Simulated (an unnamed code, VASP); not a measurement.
## MoS2 in two plane-wave programs

Wanted: the spread between two codes on one cell, functional and k mesh. The cell is taken from a series of runs on this material, whose earlier steps may have relaxed, scaled, displaced or heated it; both programs get it as it stands.

Program: the unnamed code. Level of theory: plane waves, with VASP 6.6.1 beside it; LDA. Results are calculated unless marked as measured.

### Step 1. The structure

Symmetry: P-6m2, No. 187, hexagonal system. The conventional cell has a = 3.184 Å, b = 3.184 Å, c = 28.387 Å, α = 90.00°, β = 90.00°, γ = 120.00°. Nearest to Mo lie 6 S at 2.41 Å. Mo has 6 S at 2.41 Å nearest. Nearest to S lie 3 Mo at 2.41 Å. Nearest to S lie 3 Mo at 2.41 Å. Farther neighbours and most contacts between anions are not listed.

### Step 2. VASP: single point, LDA

A single point takes one fixed geometry, so differences don't come from the geometry; what else differs is listed under the comparison.

Lines of VASP's logs that name or quote its potential files are left out.

Input file INCAR:

```
SYSTEM = MoS2
PREC = Accurate
ENCUT = 400
EDIFF = 1E-06
NELM = 120
ISMEAR = 0
SIGMA = 0.01
LREAL = .FALSE.
ALGO = Normal
GGA = PW92
NBANDS = 48
LASPH = .TRUE.
LORBIT = 11
LWAVE = .FALSE.
LCHARG = .FALSE.
ISIF = 2
GGA_COMPAT = .FALSE.
EFERMI = MIDGAP
KPAR = 2
```

Input file POSCAR:

```
MoS2
1.0
    3.1840155185      0.0000000000      0.0000000000
   -1.5920077592      2.7574383250      0.0000000000
    0.0000000000      0.0000000000     28.3873198000
Mo S
3 6
Direct
    0.6666666700      0.3333333300      0.0000000000
    0.3333333367      0.6666666633      0.7718352300
    0.3333333367      0.6666666633      0.2281647700
    0.3333333367      0.6666666633      0.0546658800
    0.6666666700      0.3333333300      0.8265069100
    0.6666666700      0.3333333300      0.2828124900
    0.3333333367      0.6666666633      0.9453341200
    0.6666666700      0.3333333300      0.7171875100
    0.6666666700      0.3333333300      0.1734930900
```

Input file KPOINTS:

```
Automatic mesh
0
Gamma
12 12 2
0 0 0
```

PAW data sets: Mo_sv and S (LDA family, release 64).

Command:

```console
$ mpirun -np 2 vasp_std
```

Numbers of over 12 decimals in the logs are rounded to 6 here.

The program printed:

```text
[banner, memory and clock lines left out]
running    2 mpi-ranks, on    1 nodes
 distrk:  each k-point on    1 cores,    2 groups
 distr:  one band on    1 cores,    1 groups

 POSCAR found type information on POSCAR MoS
 POSCAR found :  2 types and       9 ions
|                                                                             |
|               ----> ADVICE to this user running VASP <----                  |
|                                                                             |
|     You enforced a specific xc type in the INCAR file but a different       |
|     [... a line on the potential file left out ...]
|     I HOPE YOU KNOW WHAT YOU ARE DOING!                                     |
|                                                                             |

 LDA part: xc-table for (Slater(with rela. corr.)+PW92), standard interpolation
 POSCAR, INCAR and KPOINTS ok, starting setup
 FFT: planning ... GRIDC
 FFT: planning ... GRID_SOFT
 FFT: planning ... GRID
 WAVECAR not read
 entering main loop
       N       E                     dE             d eps       ncg     rms          rms(c)
DAV:   1     0.588913123713E+03    0.58891E+03   -0.38115E+04  4528   0.119E+03
DAV:   2    -0.347698706545E+02   -0.62368E+03   -0.60294E+03  4360   0.337E+02
DAV:   3    -0.762446083897E+02   -0.41475E+02   -0.40775E+02  4656   0.756E+01
DAV:   4    -0.776554020615E+02   -0.14108E+01   -0.14039E+01  4672   0.137E+01
DAV:   5    -0.776992293325E+02   -0.43827E-01   -0.43784E-01  4688   0.241E+00    0.420E+01
DAV:   6    -0.743215893438E+02    0.33776E+01   -0.29049E+01  4328   0.258E+01    0.149E+01
DAV:   7    -0.736871817474E+02    0.63441E+00   -0.12072E+01  4192   0.171E+01    0.105E+01
DAV:   8    -0.731246729548E+02    0.56251E+00   -0.20899E+00  4384   0.734E+00    0.267E+00
DAV:   9    -0.731403184117E+02   -0.15645E-01   -0.24105E-01  4704   0.174E+00    0.135E+00
DAV:  10    -0.731256705790E+02    0.14648E-01   -0.66558E-02  4536   0.134E+00    0.356E-01
DAV:  11    -0.731253303876E+02    0.34019E-03   -0.36792E-03  4968   0.287E-01    0.147E-01
DAV:  12    -0.731252150202E+02    0.11537E-03   -0.55950E-04  4512   0.112E-01    0.776E-02
DAV:  13    -0.731252129046E+02    0.21156E-05   -0.78753E-05  4616   0.422E-02    0.552E-02
DAV:  14    -0.731252449834E+02   -0.32079E-04   -0.22432E-04  4192   0.603E-02    0.202E-02
DAV:  15    -0.731253042943E+02   -0.59311E-04   -0.27057E-05  4208   0.181E-02    0.183E-02
DAV:  16    -0.731254043147E+02   -0.10002E-03   -0.22841E-05  3800   0.186E-02    0.748E-03
DAV:  17    -0.731255037152E+02   -0.99401E-04   -0.26146E-05  3728   0.165E-02    0.911E-03
DAV:  18    -0.731255523474E+02   -0.48632E-04   -0.53050E-06  4136   0.756E-03    0.726E-03
DAV:  19    -0.731256049752E+02   -0.52628E-04   -0.15622E-06  2920   0.385E-03    0.429E-03
DAV:  20    -0.731256478483E+02   -0.42873E-04   -0.24584E-06  3184   0.584E-03    0.289E-03
DAV:  21    -0.731256693282E+02   -0.21480E-04   -0.82898E-07  2752   0.319E-03    0.209E-03
DAV:  22    -0.731256722297E+02   -0.29016E-05   -0.10543E-07  2392   0.112E-03    0.790E-04
DAV:  23    -0.731256741134E+02   -0.18837E-05   -0.99553E-08  2392   0.757E-04    0.536E-04
DAV:  24    -0.731256743799E+02   -0.26645E-06   -0.18034E-08  2192   0.392E-04
   1 F= -.73125674E+02 E0= -.73125674E+02  d E =0.000000E+00
```

Parts of OUTCAR (step 2):

```text
ion  position               nearest neighbor table
   1  0.667  0.333  0.000-   4 2.41   7 2.41   4 2.41   7 2.41   4 2.41   7 2.41
   2  0.333  0.667  0.772-   8 2.41   8 2.41   8 2.41   5 2.41   5 2.41   5 2.41
   3  0.333  0.667  0.228-   6 2.41   6 2.41   6 2.41   9 2.41   9 2.41   9 2.41
   4  0.333  0.667  0.055-   1 2.41   1 2.41   1 2.41
   5  0.667  0.333  0.827-   2 2.41   2 2.41   2 2.41
   6  0.667  0.333  0.283-   3 2.41   3 2.41   3 2.41
   7  0.333  0.667  0.945-   1 2.41   1 2.41   1 2.41
   8  0.667  0.333  0.717-   2 2.41   2 2.41   2 2.41
   9  0.667  0.333  0.173-   3 2.41   3 2.41   3 2.41

  LATTYP: Found a hexagonal cell.
 ALAT       =     3.1840155185
 C/A-ratio  =     8.9155720615

 Subroutine GETGRP returns: Found 12 space group operations
 (whereof 12 operations were pure point group operations)

The static configuration has the point symmetry D_3h.

 Found     38 irreducible k-points:

   k-points           NKPTS =     38   k-points in BZ     NKDIM =     38   number of bands    NBANDS=     48

   dimension x,y,z NGX =    24 NGY =   24 NGZ =  192
   dimension x,y,z NGXF=    48 NGYF=   48 NGZF=  384

   ENCUT  =  400.0 eV  29.40 Ry    5.42 a.u.   5.19  5.19 46.29*2*pi/ulx,y,z

   NELECT =      78.0000    total number of electrons

 k-points in reciprocal lattice and weights: Automatic mesh
   0.00000000  0.00000000  0.00000000       0.003
   0.08333333 -0.00000000  0.00000000       0.021
   0.16666667 -0.00000000  0.00000000       0.021
   0.25000000 -0.00000000  0.00000000       0.021
   0.33333333 -0.00000000  0.00000000       0.021
   0.41666667 -0.00000000  0.00000000       0.021
   0.50000000 -0.00000000  0.00000000       0.010
   0.08333333  0.08333333  0.00000000       0.021
   0.16666667  0.08333333  0.00000000       0.042
[...]
0.33333333  0.25000000  0.50000000       0.042
   0.33333333  0.33333333  0.50000000       0.007

 average (electrostatic) potential at core
       1 -79.4562       2 -79.4556       3 -79.4556       4 -89.5455       5 -89.5436
       6 -89.5328       7 -89.5455       8 -89.5328       9 -89.5436

 E-fermi :   3.1614

 k-point     1 :       0.0000    0.0000    0.0000
  band No.  band energies     occupation
    ...
     35       0.5828      2.00000
     36       0.9516      2.00000
     37       1.9067      2.00000
     38       2.3002      2.00000
     39       2.5820      2.00000
     40       4.8731      0.00000
     41       4.8731      0.00000
     42       4.8794      0.00000
     43       4.8794      0.00000
     44       4.8834      0.00000
    ...

 k-point     2 :       0.0833   -0.0000    0.0000
  band No.  band energies     occupation
    ...
     35       0.9194      2.00000
     36       1.2691      2.00000
     37       1.8915      2.00000
     38       2.2292      2.00000
     39       2.4476      2.00000
     40       4.7322      0.00000
     41       4.7423      0.00000
     42       4.7579      0.00000
     43       4.8653      0.00000
     44       4.9085      0.00000
    ...

 k-point     3 :       0.1667   -0.0000    0.0000
  band No.  band energies     occupation
    ...
     35       1.0397      2.00000
     36       1.3396      2.00000
     37       1.7472      2.00000
     38       1.9199      2.00000
     39       2.0091      2.00000
     40       4.3061      0.00000
     41       4.4383      0.00000
     42       4.5933      0.00000
     43       4.6360      0.00000
     44       4.7289      0.00000
    ...

  Total       -6.9928521     -6.9928521     -4.5712370     -0.0000000      0.0000000      0.0000000
  in kB      -44.9530903    -44.9530903    -29.3858964     -0.0000000      0.0000000      0.0000000
  external PRESSURE =     -39.7640257 kB  Pullay stress =       0.0000000 kB

  energy-cutoff  :      400.00
  volume of cell :      249.23
      direct lattice vectors                 reciprocal lattice vectors
     3.184015518  0.000000000  0.000000000     0.314068821  0.181327718  0.000000000
    -1.592007759  2.757438325  0.000000000     0.000000000  0.362655437  0.000000000
     0.000000000  0.000000000 28.387319800     0.000000000  0.000000000  0.035226996

 POSITION                                       TOTAL-FORCE (eV/Angst)
 -----------------------------------------------------------------------------------
      1.59201      0.91915      0.00000         0.000000      0.000000      0.000000
      0.00000      1.83829     21.91033        -0.000000     -0.000000      0.002066
      0.00000      1.83829      6.47699        -0.000000     -0.000000     -0.002066
      0.00000      1.83829      1.55182         0.000000      0.000000     -0.308794
      1.59201      0.91915     23.46232         0.000000     -0.000000     -0.308902
      1.59201      0.91915      8.02829         0.000000      0.000000     -0.395562
      0.00000      1.83829     26.83550         0.000000      0.000000      0.308794
      1.59201      0.91915     20.35903         0.000000      0.000000      0.395562
      1.59201      0.91915      4.92500         0.000000     -0.000000      0.308902
 -----------------------------------------------------------------------------------
    total drift:                               -0.000133      0.000077     -0.000000

  FREE ENERGIE OF THE ION-ELECTRON SYSTEM (eV)
  ---------------------------------------------------
  free  energy   TOTEN  =       -73.1256743799 eV

  energy  without entropy=      -73.1256743799  energy(sigma->0) =      -73.12567438

 total charge
# of ion       s       p       d       tot
------------------------------------------
    1        2.295   6.221   3.967  12.483
    2        2.295   6.221   3.967  12.483
    3        2.295   6.221   3.967  12.483
    4        1.362   2.325   0.000   3.687
    5        1.362   2.326   0.000   3.687
    6        1.361   2.329   0.000   3.690
    7        1.362   2.325   0.000   3.687
    8        1.361   2.329   0.000   3.690
    9        1.362   2.326   0.000   3.687
--------------------------------------------------
tot         15.053  32.623  11.901  59.577

[... 3 further parts left out ...]
```

The run ends at a pressure of -3.98 GPa, with forces up to 0.40 eV/Å.

### Step 3. The unnamed code: single point, LDA

The unnamed code runs on its PAW soft_1 files.

The same cell, functional (in two slightly different forms) and mesh now go to the unnamed code, which takes its cutoff from its data sets.

Input file input.yaml:

```yaml
crystal:
  lattice:
    - [3.1840155185, 0.0, 0.0]
    - [-1.5920077592, 2.757438325, 0.0]
    - [0.0, 0.0, 28.3873198]
  atoms:
    - { symbol: Mo, position: [0.66666667, 0.33333333, 0.0] }
    - { symbol: Mo, position: [0.33333333, 0.66666667, 0.77183523] }
    - { symbol: Mo, position: [0.33333333, 0.66666667, 0.22816477] }
    - { symbol: S, position: [0.33333333, 0.66666667, 0.05466588] }
    - { symbol: S, position: [0.66666667, 0.33333333, 0.82650691] }
    - { symbol: S, position: [0.66666667, 0.33333333, 0.28281249] }
    - { symbol: S, position: [0.33333333, 0.66666667, 0.94533412] }
    - { symbol: S, position: [0.66666667, 0.33333333, 0.71718751] }
    - { symbol: S, position: [0.66666667, 0.33333333, 0.17349309] }
kpoints:
  mp_grid: { grid: [12, 12, 2] }
hamiltonian:
  xc: lda
  pseudopotentials: { kind: paw, paw: { folder: soft_1 }, xc_functional: pbe }
scf:
  occupations: { method: fixed }
  n_extra_bands: 170
output:
  optics: { e_range: [0, 25], de: 0.1, sigma: 0.2 }
```

Command:

```console
$ dft run input.yaml --threads 3 --pin off --max-ram 92160MiB --backend cuda --events-out ev --progress --plain --runs-dir out --devices 1 --max-vram 13GiB
```

The program printed:

```text
scf.n_extra_bands = 170 over 39 filled bands (N_el = 78.0): the run solves 209 bands
GPUs: using 1 of 1 available (devices: 1).
Engine: dft, x86_64-unknown-linux-gnu
Pseudopotentials: kind: paw
Pseudopotential: Mo, paw, valence charge 14, recommended cutoff 420 eV (normal), soft_1/Mo.paw
Pseudopotential: S, paw, valence charge 6, recommended cutoff 420 eV (normal), soft_1/S.paw
Functional definition: SPW92
  exchange = slater_x
  correlation = pw_c
device memory: the entry about to start is reckoned to put 8.1 GiB on a device that reports 38.2 GiB free (of which the cap on the GPU budget leaves the run 13.0 GiB)
GPU FFT provider: cuFFT
GPU libraries: cuBLAS 13.8.2, cuFFT 12.4.0, cuSOLVER 12.3.4
Crystal: 9 atoms, lattice volume = 249.233 Å³
Basis set: ecut = 420 eV, 4895 PW (Γ)
Bands: 209, of which v1, the nominal top of the filled ones, is band 39 counted from 1 (38 counted from 0)
Symmetry: 12 space group operations
Space group: P-6m2 (ITA 187), of the structure as read, at distance tolerance 6.3e-5 Å
k-points: 38 of 288 (time reversal used)
Non-local potential: Mo, projectors of the file, l = 0: 3, l = 1: 2, l = 2: 2, l = 3: 1
Non-local potential: S, projectors of the file, l = 0: 2, l = 1: 2, l = 2: 1
PAW form: soft (Blöchl's): semilocal exchange-correlation on the pseudo side does not see the compensation charge
PAW frozen core: Mo, regenerated for the run's functional, and the local potential with it (the file was generated under x = pbe(κ = 0.804, μ = 0.219515), c = pbe(β = 0.066725))
PAW frozen core: S, regenerated for the run's functional, and the local potential with it (the file was generated under x = pbe(κ = 0.804, μ = 0.219515), c = pbe(β = 0.066725))
PAW one-centre angular grid: Mo, 590 points (default); XC on 64 Gauss nodes
PAW one-centre angular grid: S, 110 points (default); XC on 64 Gauss nodes
Initial density: superposition of atomic densities (neutral atoms: chi_scale 0, normalization atom)
Initial wavefunctions: pseudopotential atomic-orbital guess
GPU buffer pool allocated for 110592 grid points (all kernels)
GPU transforms: local potential and band sums: pruned to the plane-wave sphere, on 24×24×192
Functional: x = slater, c = lda
SCF iter   1: F=—  HF=-19759.007009 eV  |F-HF|=—  |Δ(HF+E_count)|=         —  Δρ=7.10e-2  dr2=1.91e1  ethr=3.10e-3  ⟨swp⟩=4.3  Hψ=28314  notcnv=0  defer=6157
preconditioner: auto → Resta (q_TF=auto, 2.248 Å⁻¹)  ε∞=1.4  [insulator: Δε(μ)=1.176 eV  Ē_g=28.787 eV  n_scr=20 (ndim 8)  ℏωp=17.3 eV  f_vac=0.320  ε∞_Penn≈1.4  vacuum switching on, ρ_ref=6.0e-2 e/Å³]
SCF iter   2: F=—  HF=-19759.693478 eV  |F-HF|=—  |Δ(HF+E_count)|=   6.86e-1  Δρ=7.52e-2  dr2=4.02e1  ethr=3.10e-3  ⟨swp⟩=2.0  Hψ=10820  notcnv=0  defer=6166
SCF iter   3: F=—  HF=-19754.597809 eV  |F-HF|=—  |Δ(HF+E_count)|=    5.10e0  Δρ=1.71e-2  dr2=4.81e-1  ethr=3.10e-3  ⟨swp⟩=2.1  Hψ=8831  notcnv=0  defer=6165
SCF iter   4: F=—  HF=-19754.475560 eV  |F-HF|=—  |Δ(HF+E_count)|=   1.22e-1  Δρ=7.86e-3  dr2=1.63e-1  ethr=6.17e-4  ⟨swp⟩=2.0  Hψ=6824  notcnv=0  defer=6356
SCF iter   5: F=—  HF=-19754.501624 eV  |F-HF|=—  |Δ(HF+E_count)|=   2.61e-2  Δρ=4.57e-3  dr2=6.19e-1  ethr=2.09e-4  ⟨swp⟩=2.2  Hψ=2922  notcnv=0  defer=6364  recentre
SCF iter   6: F=—  HF=-19754.448733 eV  |F-HF|=—  |Δ(HF+E_count)|=   5.29e-2  Δρ=1.89e-3  dr2=1.72e-2  ethr=2.09e-4  ⟨swp⟩=1.1  Hψ=9160  notcnv=0  defer=6140
SCF iter   7: F=—  HF=-19754.446338 eV  |F-HF|=—  |Δ(HF+E_count)|=   2.40e-3  Δρ=4.89e-4  dr2=1.10e-3  ethr=2.20e-5  ⟨swp⟩=2.1  Hψ=2496  notcnv=0  defer=6380
SCF iter   8: F=—  HF=-19754.446330 eV  |F-HF|=—  |Δ(HF+E_count)|=   8.15e-6  Δρ=3.73e-4  dr2=6.55e-4  ethr=1.41e-6  ⟨swp⟩=2.0  Hψ=2257  notcnv=0  defer=6136
SCF iter   9: F=—  HF=-19754.446266 eV  |F-HF|=—  |Δ(HF+E_count)|=   6.40e-5  Δρ=7.41e-5  dr2=1.18e-5  ethr=8.40e-7  ⟨swp⟩=2.0  Hψ=2285  notcnv=0  defer=6136
SCF iter  10: F=—  HF=-19754.446313 eV  |F-HF|=—  |Δ(HF+E_count)|=   4.67e-5  Δρ=2.62e-5  dr2=2.02e-6  ethr=1.51e-8  ⟨swp⟩=2.6  Hψ=3586  notcnv=0  defer=6136
SCF iter  11: F=—  HF=-19754.446312 eV  |F-HF|=—  |Δ(HF+E_count)|=   4.22e-7  Δρ=5.44e-6  dr2=8.75e-8  ethr=2.58e-9  ⟨swp⟩=2.4  Hψ=2972  notcnv=0  defer=6136
SCF iter  12: F=—  HF=-19754.446312 eV  |F-HF|=—  |Δ(HF+E_count)|=   1.72e-8  Δρ=9.45e-7  dr2=3.96e-9  ethr=1.12e-10  ⟨swp⟩=2.1  Hψ=3024  notcnv=0  defer=6136
SCF iter  13: F=—  HF=-19754.446312 eV  |F-HF|=—  |Δ(HF+E_count)|=  3.13e-10  Δρ=3.46e-7  dr2=3.27e-9  ethr=5.08e-12  ⟨swp⟩=2.0  Hψ=3021  notcnv=0  defer=6136
SCF iter  14: F=—  HF=-19754.446312 eV  |F-HF|=—  |Δ(HF+E_count)|=  2.36e-10  Δρ=2.16e-7  dr2=7.73e-10  ethr=4.20e-12  ⟨swp⟩=2.0  Hψ=2294  notcnv=0  defer=6136
SCF iter  15: F=—  HF=-19754.446312 eV  |F-HF|=—  |Δ(HF+E_count)|=  5.09e-11  Δρ=7.26e-8  dr2=5.21e-11  ethr=1.00e-12  ⟨swp⟩=1.8  Hψ=1994  notcnv=0  defer=6136
[...]
Fermi energy:    4.712316 eV
--- Per-component energies (eV) ---
  E_band       = -931.339448
  E_kinetic    = 1902.961607
  E_local      = -40637.466171  (includes V_loc(G=0)·N_el)
  E_nonlocal   = 672.245655
  E_hartree    = 19418.154670
  E_xc         = -1054.851195
  E_vxc        = -1155.776299  (∫ρ·V_xc dr)
  E_paw        = -12760.058764  (= ΣΔE_a)
  E_vpaw       = -549.613564  (= ΣTr[D̂ρ^β])
  E_aug_tail   = 0.000116  (compensation charges beyond the density's cutoff)
  E_ewald      = 12702.230137
  E_core_change = 2.337633  (= ΣΔE_core)
  E_smearing   = -0.000000  (= −TS)
  E_closure    = 0.000000  (closes the sum)
  Σ components = -19754.446312   (vs F -19754.446312, Δ=0.00e0)
--- Band table (eV; the first three rows and the last of 38) ---
  k-point 0: bands = [... 35 lower, 3.0798, 4.0351, 4.4299, 4.7123, 6.9956, 6.9956, 7.0018, 7.0018, ... 166 higher]
  k-point 1: bands = [... 35 lower, 3.0798, 4.0351, 4.4298, 4.7123, 6.9956, 6.9956, 7.0018, 7.0018, ... 166 higher]
  k-point 2: bands = [... 35 lower, 3.3967, 4.0199, 4.3590, 4.5779, 6.8525, 6.8624, 6.8776, 6.9876, ... 166 higher]
  k-point 37: bands = [... 35 lower, 2.1921, 4.1622, 4.1981, 4.2323, 5.8589, 5.8597, 5.8599, 7.0271, ... 166 higher]
```

Wall time 1.9 min (1 × NVIDIA H100 80GB HBM3 (shared by up to 6 runs) with 3 threads of AMD EPYC 7R13 (Zen 3), shared host); peak memory 3 GiB.

### Step 4. Side by side

Known differences besides the potentials themselves: fixed occupations in the unnamed code, narrow Gaussian smearing in VASP; the cutoff is 420 eV in the unnamed code and 400 eV in VASP; VASP's log shows a relativistic correction to its local exchange, the unnamed code's none. Total energies have different zeros and are not compared.

The two programs side by side:

```
              quantity  unnamed  VASP  difference
gap on the k mesh (eV)   1.147  1.159      -0.012
```

A gap on the mesh is an upper bound, since the band edges may lie between its points.

### Step 5. Results

| Item | Value |
| --- | --- |
| difference in gap on the k mesh (single point, LDA) | -0.012 eV |

What this shows: The difference in gap on the k mesh is -0.012 eV (single point, LDA), within the 0.08 eV picked in this series as the mark of a large difference. How closely two codes agree says nothing of how well the functional describes the real material.

[Lines on the potential files, build, host, timing and source positions are cut from VASP's logs without a mark.]

[Logs are printed without paths, hosts, clocks, repeated set-up lines and the standing remarks that a program may print on its own settings, such as how far it seeks lower states.]

[Hosts, paths, dates, database ids (printed as entryN), source tags and the programs' standing remarks are cut or masked in the printed files.]

[VASP runs that did not converge can be left out without a line of their own.]
